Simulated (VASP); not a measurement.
# Te2Pd3 (P-4m2) in VASP: notebook

Te2Pd3 is run at these levels: PBE; tasks: single point, relaxation of cell and atoms.

Everything below comes from runs of VASP 6.6.1. Logs are shortened: lines on timing, memory, paths and dates and some standing lists are left out, and cuts for length are marked.

### Step 1. The cell of the first run

It takes space group P-4m2 (No. 115, tetragonal). The conventional cell has a = 3.752 Å, b = 3.752 Å, c = 6.952 Å, α = 90.00°, β = 90.00°, γ = 90.00°. Te (site symmetry 2mm) has 7 Pd at 2.59 to 2.77 Å within 3.4 Å. Pd (site symmetry -4m2) has 4 Te at 2.59 Å and 4 Pd at 3.17 Å within 3.4 Å. Within 3.4 Å of Pd (site symmetry 2mm) lie 5 Te at 2.61 to 2.77 Å and 6 Pd at 3.17 to 3.22 Å.

The cell was built from a structure type or drawn by symmetry, and may not be a known phase.

### Step 2. Single point, PBE

The input, INCAR:

```
SYSTEM = Te2Pd3
ALGO     = Normal         ! electronic algorithm
EDIFF    = 1E-6           ! SCF threshold, eV
ENCUT    = 500            ! plane-wave cutoff, eV
GGA      = PE             ! functional
GGA_COMPAT= .FALSE.      
ISIF     = 2              ! what is computed and relaxed
ISMEAR   = 0              ! smearing method
LASPH    = .TRUE.         ! aspherical terms in the spheres
LCHARG   = .FALSE.        ! write CHGCAR
LREAL    = .FALSE.        ! projectors in reciprocal space
LWAVE    = .FALSE.        ! write WAVECAR
NBANDS   = 29             ! bands
NELM     = 120            ! most SCF steps
PREC     = Accurate       ! precision mode
SIGMA    = 0.1            ! smearing width, eV
```

The input, KPOINTS:

```
k-points
0
G
  4 4 4
  0 0 0
```

The input, POSCAR:

```
Te2Pd3
1.0
    3.7515613100      0.0000000000      0.0000000000
    0.0000000000      3.7515613100      0.0000000000
    0.0000000000      0.0000000000      6.9519036000
Te Pd
2 3
Direct
    0.5000000000      0.0000000000      0.2560060200
    0.0000000000      0.5000000000      0.7439939800
    0.0000000000      0.0000000000      0.0000000000
    0.5000000000      0.0000000000      0.6316150300
    0.0000000000      0.5000000000      0.3683849700
```

Potentials or basis: VASP PAW PBE potentials, release 64 (Te, Pd).

On the command line:

```
> cat potpaw_PBE.64/Te/POTCAR potpaw_PBE.64/Pd/POTCAR > POTCAR
> mpirun -np 1 vasp_std > vasp.out
```

OUTCAR:

```text
SYSTEM = Te2Pd3
   EDIFF = 1E-6
   ENCUT = 500
   GGA = PE
   ISIF = 2
   ISMEAR = 0
   LASPH = .TRUE.
   LREAL = .FALSE.
   NELM = 120
   PREC = Accurate

 ion  position               nearest neighbor table
   1  0.500  0.000  0.256-   3 2.59   3 2.59   4 2.61   5 2.77   5 2.77   5 2.77   5 2.77
   2  0.000  0.500  0.744-   3 2.59   3 2.59   5 2.61   4 2.77   4 2.77   4 2.77   4 2.77
   3  0.000  0.000  0.000-   1 2.59   2 2.59   2 2.59   1 2.59   4 3.17   5 3.17   5 3.17   4 3.17

   4  0.500  0.000  0.632-   1 2.61   2 2.77   2 2.77   2 2.77   2 2.77   3 3.17   3 3.17   5 3.22
                             5 3.22   5 3.22   5 3.22
   5  0.000  0.500  0.368-   2 2.61   1 2.77   1 2.77   1 2.77   1 2.77   3 3.17   3 3.17   4 3.22
                             4 3.22   4 3.22   4 3.22

  LATTYP: Found a simple tetragonal cell.
 ALAT       =     3.7515613100
 C/A-ratio  =     1.8530694358

  Lattice vectors:

 A1 = (   3.7515613100,   0.0000000000,   0.0000000000)
 A2 = (   0.0000000000,   3.7515613100,   0.0000000000)
 A3 = (   0.0000000000,   0.0000000000,   6.9519036000)

Analysis of symmetry for initial positions (statically):
=====================================================================
 Subroutine PRICEL returns:
 Original cell was already a primitive cell.

 Routine SETGRP: Setting up the symmetry group for a
 simple tetragonal supercell.

 Subroutine GETGRP returns: Found  8 space group operations
 (whereof  8 operations were pure point group operations)
 out of a pool of 16 trial point group operations.

The static configuration has the point symmetry D_2d.

Analysis of symmetry for dynamics (positions and initial velocities):
=====================================================================
 Subroutine PRICEL returns:
 Original cell was already a primitive cell.

 Routine SETGRP: Setting up the symmetry group for a
 simple tetragonal supercell.

 Subroutine GETGRP returns: Found  8 space group operations
 (whereof  8 operations were pure point group operations)
 out of a pool of 16 trial point group operations.

The dynamic configuration has the point symmetry D_2d.

 Subroutine INISYM returns: Found  8 space group operations
 (whereof  8 operations are pure point group operations),
 and found     1 'primitive' translations

----------------------------------------------------------------------------------------

                                     Primitive cell

  volume of cell :      97.8426

  direct lattice vectors                    reciprocal lattice vectors
     3.751561310  0.000000000  0.000000000     0.266555686  0.000000000  0.000000000
     0.000000000  3.751561310  0.000000000     0.000000000  0.266555686  0.000000000
     0.000000000  0.000000000  6.951903600     0.000000000  0.000000000  0.143845493

  length of vectors
     3.751561310  3.751561310  6.951903600     0.266555686  0.266555686  0.143845493

  position of ions in fractional coordinates (direct lattice)
     0.500000000  0.000000000  0.256006020
     0.000000000  0.500000000  0.743993980
     0.000000000  0.000000000  0.000000000
     0.500000000  0.000000000  0.631615030
     0.000000000  0.500000000  0.368384970

  ion indices of the primitive-cell ions
   primitive index   ion index
                 1           1
                 2           2
                 3           3
                 4           4
                 5           5

----------------------------------------------------------------------------------------

 KPOINTS: k-points

Automatic generation of k-mesh.
 Grid dimensions read from file:
 generate k-points for:    4    4    4

 Generating k-lattice:

  Cartesian coordinates                     Fractional coordinates (reciprocal lattice)
     0.066638922  0.000000000  0.000000000     0.250000000  0.000000000  0.000000000
     0.000000000  0.066638922  0.000000000     0.000000000  0.250000000  0.000000000
     0.000000000  0.000000000  0.035961373     0.000000000  0.000000000  0.250000000

  Length of vectors
     0.066638922  0.066638922  0.035961373

  Shift w.r.t. Gamma in fractional coordinates (k-lattice)
     0.000000000  0.000000000  0.000000000

 Subroutine IBZKPT returns following result:
 ===========================================

 Found     18 irreducible k-points:

 Following reciprocal coordinates:
            Coordinates               Weight
  0.000000  0.000000  0.000000      1.000000
  0.250000  0.000000  0.000000      4.000000
  0.500000  0.000000  0.000000      2.000000
  0.250000  0.250000  0.000000      4.000000
  0.500000  0.250000  0.000000      4.000000
  0.500000  0.500000  0.000000      1.000000
[... 10 lines left out ...]
  0.500000  0.250000  0.500000      4.000000
  0.500000  0.500000  0.500000      1.000000
   k-points           NKPTS =     18   k-points in BZ     NKDIM =     18   number of bands    NBANDS=     29
   number of dos      NEDOS =    301   number of ions     NIONS =      5
   total plane-waves  NPLWV =  42336
   dimension x,y,z NGX =    28 NGY =   28 NGZ =   54
   dimension x,y,z NGXF=    56 NGYF=   56 NGZF=  108
   ions per type =               2   3
   NGX,Y,Z   is equivalent  to a cutoff of  12.41, 12.41, 12.91 a.u.
   NGXF,Y,Z  is equivalent  to a cutoff of  24.82, 24.82, 25.83 a.u.
 SYSTEM =  Te2Pd3
   PREC   = accura    normal or accurate (medium, high low for compatibility)
   ISTART =      0    job   : 0-new  1-cont  2-samecut
   ICHARG =      2    charge: 1-file 2-atom 10-const
   ISPIN  =      1    spin polarized calculation?
   LNONCOLLINEAR =      F non collinear calculations
   LSORBIT =      F    spin-orbit coupling
   LASPH  =      T    aspherical Exc in radial PAW
   ENCUT  =  500.0 eV  36.75 Ry    6.06 a.u.   6.84  6.84 12.67*2*pi/ulx,y,z
   NELM   =    120;   NELMIN=  2; NELMDL= -5     # of ELM steps
   EDIFF  = 0.1E-05   stopping-criterion for ELM
   LREAL  =      F    real-space projection
   EDIFFG = 0.1E-04   stopping-criterion for IOM
   NSW    =      0    number of steps for IOM
   IBRION =     -1    ionic relax: 0-MD 1-quasi-New 2-CG
   NFREE  =      0    steps in history (QN), initial steepest desc. (CG)
   ISIF   =      2    stress and relaxation
   ISYM   =      2    0-nonsym 1-usesym 2-fastsym
   POTIM  = 0.5000    time-step for ionic-motion
   TEBEG  =    0.0;   TEEND  =   0.0 temperature during run
   PSTRESS=    0.0 pullay stress
   NELECT =      42.0000    total number of electrons
   NUPDOWN=      -1.0000    fix difference up-down
   EMIN   =  10.00;   EMAX   =-10.00  energy-range for DOS
   EFERMI =   0.00;   METHOD = LEGACY
   ISMEAR =     0;   SIGMA  =   0.10  broadening in eV -4-tet -1-fermi 0-gaus
   EFERMI_NEDOS =   21; number of points for ismear=-14 and -15
   IALGO  =     38    algorithm
   IMIX   =      4    mixing-type and parameters
     AMIX     =   0.40;   BMIX     =  1.00
     AMIX_MAG =   1.60;   BMIX_MAG =  1.00
  volume/ion in A,a.u.               =      19.57       132.05
  Fermi-wavevector in a.u.,A,eV,Ry     =   1.234948  2.333713 20.750196  1.525096
  Thomas-Fermi vector in A             =   2.369617
   LORBIT       =      0    0 simple, 1 ext, 2 COOP (PROOUT), +10 PAW based schemes
   GGA     = PE    functional components
   LHFCALC =     F    Hartree Fock is set to
   AEXX    =    0.0000 exact exchange contribution
   IVDW    =     0    specifies the selected vdW correction
   LEPSILON=     F    determine dielectric tensor
   LRPA    =     F    only Hartree local field effects (RPA)
 non-spin polarized calculation
 Gauss-broadening in eV      SIGMA  =   0.10
  energy-cutoff  :      500.00
  volume of cell :       97.84
 maximum number of plane-waves:      2516
 NGX is ok and might be reduce to    28
   NGX = 13   NGY = 13   NGZ = 25

 number of electron      41.9999989 magnetization

 Free energy of the ion-electron system (eV)
  ---------------------------------------------------
  ext. energy  EPLUGINS =         0.00000000
  ---------------------------------------------------
  free energy    TOTEN  =       -22.71024209 eV

  energy without entropy =      -22.68463148  energy(sigma->0) =      -22.69743678

 E-fermi :   9.7211     XC(G=0): -11.4814

 val. band max:        9.7058796643   @ k =   0.5000   0.2500   0.5000
 cond. band min:       9.7403328048   @ k =   0.5000   0.2500   0.2500
 fundamental gap:      0.0344531405
 Fermi energy:         9.7210776231

 k-point     1 :       0.0000    0.0000    0.0000
  band No.  band energies     occupation
      1      -3.9938      2.00000
      2      -3.0917      2.00000
      3       3.1462      2.00000
      4       4.4056      2.00000
      5       4.8234      2.00000
      6       4.8234      2.00000
[... 21 lines left out ...]
     28      16.4239      0.00000
     29      16.6160      0.00000

 k-point     2 :       0.2500    0.0000    0.0000
  band No.  band energies     occupation
      1      -3.5324      2.00000
      2      -2.8221      2.00000
      3       3.2957      2.00000
      4       4.0017      2.00000
      5       4.4238      2.00000
      6       4.5601      2.00000
[... 21 lines left out ...]
     28      17.0389      0.00000
     29      17.0900      0.00000

 k-point     3 :       0.5000    0.0000    0.0000
  band No.  band energies     occupation
      1      -2.7615      2.00000
      2      -2.6855      2.00000
      3       2.6751      2.00000
      4       2.9622      2.00000
      5       4.3898      2.00000
      6       4.4765      2.00000
[... 21 lines left out ...]
     28      16.2641      0.00000
     29      16.5211      0.00000

 k-point     4 :       0.2500    0.2500    0.0000
  band No.  band energies     occupation
      1      -3.1553      2.00000
      2      -2.6112      2.00000
      3       3.4912      2.00000
      4       4.0405      2.00000
      5       4.1475      2.00000
      6       4.2781      2.00000
[... 405 lines left out ...]
     28      15.7267      0.00000
     29      16.4936      0.00000

 k-point    17 :       0.5000    0.2500    0.5000
  band No.  band energies     occupation
      1      -2.5375      2.00000
      2      -2.5123      2.00000
      3       2.7450      2.00000
      4       3.4159      2.00000
      5       4.2389      2.00000
      6       4.4272      2.00000
[... 21 lines left out ...]
     28      16.6991      0.00000
     29      16.7256      0.00000

 k-point    18 :       0.5000    0.5000    0.5000
  band No.  band energies     occupation
      1      -2.3250      2.00000
      2      -2.3250      2.00000
      3       2.9984      2.00000
      4       3.8261      2.00000
      5       4.2751      2.00000
      6       4.5305      2.00000
[... 21 lines left out ...]
     28      14.5919      0.00000
     29      15.3246      0.00000

------------------------ aborting loop because EDIFF is reached ----------------------------------------

  FORCE on cell =-STRESS in cart. coord.  units (eV):
  Direction    XX          YY          ZZ          XY          YZ          ZX
  --------------------------------------------------------------------------------------
  -------------------------------------------------------------------------------------
  Total        6.0841270      6.0841270      6.6903569      0.0000000      0.0000000      0.0000000
  in kB       99.6279083     99.6279083    109.5549559      0.0000000      0.0000000      0.0000000
  external PRESSURE =     102.9369242 kB  Pullay stress =       0.0000000 kB

 VOLUME and BASIS-vectors are now :
 -----------------------------------------------------------------------------
  energy-cutoff  :      500.00
  volume of cell :       97.84
      direct lattice vectors                 reciprocal lattice vectors
     3.751561310  0.000000000  0.000000000     0.266555686  0.000000000  0.000000000
     0.000000000  3.751561310  0.000000000     0.000000000  0.266555686  0.000000000
     0.000000000  0.000000000  6.951903600     0.000000000  0.000000000  0.143845493

 POSITION                                       TOTAL-FORCE (eV/Angst)
 -----------------------------------------------------------------------------------
      1.87578      0.00000      1.77973         0.000000      0.000000      0.131988
      0.00000      1.87578      5.17217         0.000000      0.000000     -0.131988
      0.00000      0.00000      0.00000         0.000000      0.000000      0.000000
      1.87578      0.00000      4.39093         0.000000      0.000000      0.454294
      0.00000      1.87578      2.56098        -0.000000      0.000000     -0.454294
 -----------------------------------------------------------------------------------
    total drift:                               -0.000000      0.000000      0.000000

  FREE ENERGIE OF THE ION-ELECTRON SYSTEM (eV)
  ---------------------------------------------------
  free  energy   TOTEN  =       -22.7102420890 eV

  energy  without entropy=      -22.6846314795  energy(sigma->0) =      -22.69743678
```

It took 25 s on 1 thread of Intel Xeon 6975P-C (Granite Rapids), shared host; peak memory 0.21 GiB.

Results:

```
Free energy            : -22.7102 eV
Pressure               : 10.3 GPa
Largest force          : 0.454 eV/Å
Band gap on the k mesh : zero (bands 21 and 22 overlap by 1.79 eV)
```

Forces on the atoms (eV/Å):
```
Te   0.000  0.000  0.132
Te   0.000  0.000 -0.132
Pd   0.000  0.000  0.000
Pd   0.000  0.000  0.454
Pd   0.000  0.000 -0.454
```

Stress tensor (GPa, compression positive):
```
 9.96  0.00  0.00
 0.00  9.96  0.00
 0.00  0.00 10.96
```

Caveat: the k points lie up to 0.42 Å⁻¹ apart, too coarse for converged energies and pressures of a metal; spin-orbit coupling is left out, which moves the levels of the heavy elements.

### Step 3. Single point, PBE

This run uses another cell than the first one, of 21.13 Å³/atom.

The input, INCAR:

```
  ALGO = Normal
  EDIFF = 1E-6
  ENCUT = 500
  GGA = PE
  GGA_COMPAT = F
  ISIF = 2
  ISMEAR = 0
  LASPH = T
  LCHARG = T
  LELF = T
  LREAL = F
  LVHAR = T
  LWAVE = F
  NBANDS = 29
  NELM = 120
  PREC = Accurate
  SIGMA = 0.1
```

The input, KPOINTS:

```
k-points
0
Gamma
  4 4 4
```

The input, POSCAR:

```
Te2Pd3
1.0
    3.9848443957      0.0000000000      0.0000000000
    0.0000000000      3.9848443957      0.0000000000
    0.0000000000      0.0000000000      6.6520786030
Te Pd
2 3
Direct
    0.5000000000      0.0000000000      0.2808263064
    0.0000000000      0.5000000000      0.7191736936
    0.0000000000      0.0000000000      0.0000000000
    0.5000000000      0.0000000000      0.6944544879
    0.0000000000      0.5000000000      0.3055455121
```

Potentials or basis: VASP PAW PBE potentials, release 64 (Te, Pd).

On the command line:

```
> cat potpaw_PBE.64/Te/POTCAR potpaw_PBE.64/Pd/POTCAR > POTCAR
> mpirun -np 1 vasp_std > vasp.out
```

OUTCAR:

```text
EDIFF = 1E-6
   ENCUT = 500
   GGA = PE
   ISIF = 2
   ISMEAR = 0
   LASPH = T
   LREAL = F
   NELM = 120
   PREC = Accurate

 ion  position               nearest neighbor table
   1  0.500  0.000  0.281-   3 2.73   3 2.73   4 2.75   5 2.82   5 2.82   5 2.82   5 2.82
   2  0.000  0.500  0.719-   3 2.73   3 2.73   5 2.75   4 2.82   4 2.82   4 2.82   4 2.82
   3  0.000  0.000  0.000-   1 2.73   2 2.73   2 2.73   1 2.73   4 2.85   5 2.85   5 2.85   4 2.85

[... 774 lines left out ...]
  --------------------------------------------------------------------------------------
  -------------------------------------------------------------------------------------
  Total       -0.2130975     -0.2130975     -0.2292006      0.0000000      0.0000000      0.0000000
  in kB       -3.2322791     -3.2322791     -3.4765313      0.0000000      0.0000000      0.0000000
  external PRESSURE =      -3.3136965 kB  Pullay stress =       0.0000000 kB

 VOLUME and BASIS-vectors are now :
 -----------------------------------------------------------------------------
  energy-cutoff  :      500.00
  volume of cell :      105.63
      direct lattice vectors                 reciprocal lattice vectors
     3.984844396  0.000000000  0.000000000     0.250950828  0.000000000  0.000000000
     0.000000000  3.984844396  0.000000000     0.000000000  0.250950828  0.000000000
     0.000000000  0.000000000  6.652078603     0.000000000  0.000000000  0.150328951

 POSITION                                       TOTAL-FORCE (eV/Angst)
 -----------------------------------------------------------------------------------
      1.99242      0.00000      1.86808         0.000000     -0.000000     -0.006003
      0.00000      1.99242      4.78400         0.000000      0.000000      0.006003
      0.00000      0.00000      0.00000         0.000000     -0.000000      0.000000
      1.99242      0.00000      4.61957        -0.000000      0.000000      0.018012
      0.00000      1.99242      2.03251         0.000000     -0.000000     -0.018012
 -----------------------------------------------------------------------------------
    total drift:                                0.000000      0.000000     -0.000000

  FREE ENERGIE OF THE ION-ELECTRON SYSTEM (eV)
  ---------------------------------------------------
  free  energy   TOTEN  =       -23.1924025054 eV

  energy  without entropy=      -23.1632192943  energy(sigma->0) =      -23.17781090
```

OSZICAR:

```text
N       E                     dE             d eps       ncg     rms          rms(c)
DAV:   1     0.232592237674E+03    0.23259E+03   -0.18512E+04  1044   0.126E+03
DAV:   2    -0.131573573070E+02   -0.24575E+03   -0.23556E+03  1147   0.268E+02
DAV:   3    -0.232902057190E+02   -0.10133E+02   -0.99341E+01  1200   0.528E+01
DAV:   4    -0.234480171349E+02   -0.15781E+00   -0.15770E+00  1223   0.685E+00
DAV:   5    -0.234507678112E+02   -0.27507E-02   -0.27506E-02  1188   0.897E-01    0.136E+01
DAV:   6    -0.232476300363E+02    0.20314E+00   -0.51659E-01  1139   0.550E+00    0.800E+00
DAV:   7    -0.232628388703E+02   -0.15209E-01   -0.47713E-01  1119   0.702E+00    0.281E+00
DAV:   8    -0.232052310623E+02    0.57608E-01   -0.55194E-01  1099   0.736E+00    0.134E+00
DAV:   9    -0.231935145370E+02    0.11717E-01   -0.48864E-02  1139   0.252E+00    0.735E-01
DAV:  10    -0.231924966038E+02    0.10179E-02   -0.53360E-03  1109   0.428E-01    0.186E-01
DAV:  11    -0.231923950906E+02    0.10151E-03   -0.44224E-04  1205   0.168E-01    0.716E-02
DAV:  12    -0.231923979687E+02   -0.28780E-05   -0.67851E-05  1137   0.825E-02    0.213E-02
DAV:  13    -0.231924017248E+02   -0.37561E-05   -0.90319E-06  1124   0.231E-02    0.623E-03
DAV:  14    -0.231924025054E+02   -0.78060E-06   -0.21191E-06   985   0.117E-02
   1 F= -.23192403E+02 E0= -.23177811E+02  d E =-.291832E-01
```

Wall time 28 s (1 thread of Intel Xeon 6975P-C (Granite Rapids), shared host); peak memory 0.21 GiB.

What came out:

* Free energy: -23.1924 eV
* Pressure: -0.3 GPa
* Largest force: 0.018 eV/Å
* Band gap on the k mesh: zero (bands 21 and 22 overlap by 2.79 eV)

Forces in eV/Å, atoms in the order of the input:
```
Te   0.000  0.000 -0.006
Te   0.000  0.000  0.006
Pd   0.000  0.000  0.000
Pd   0.000  0.000  0.018
Pd   0.000  0.000 -0.018
```

Caveat: the k points lie up to 0.39 Å⁻¹ apart, too coarse for converged energies and pressures of a metal; spin-orbit coupling is left out, which moves the levels of the heavy elements.

(Continued in part 2 of 2.)
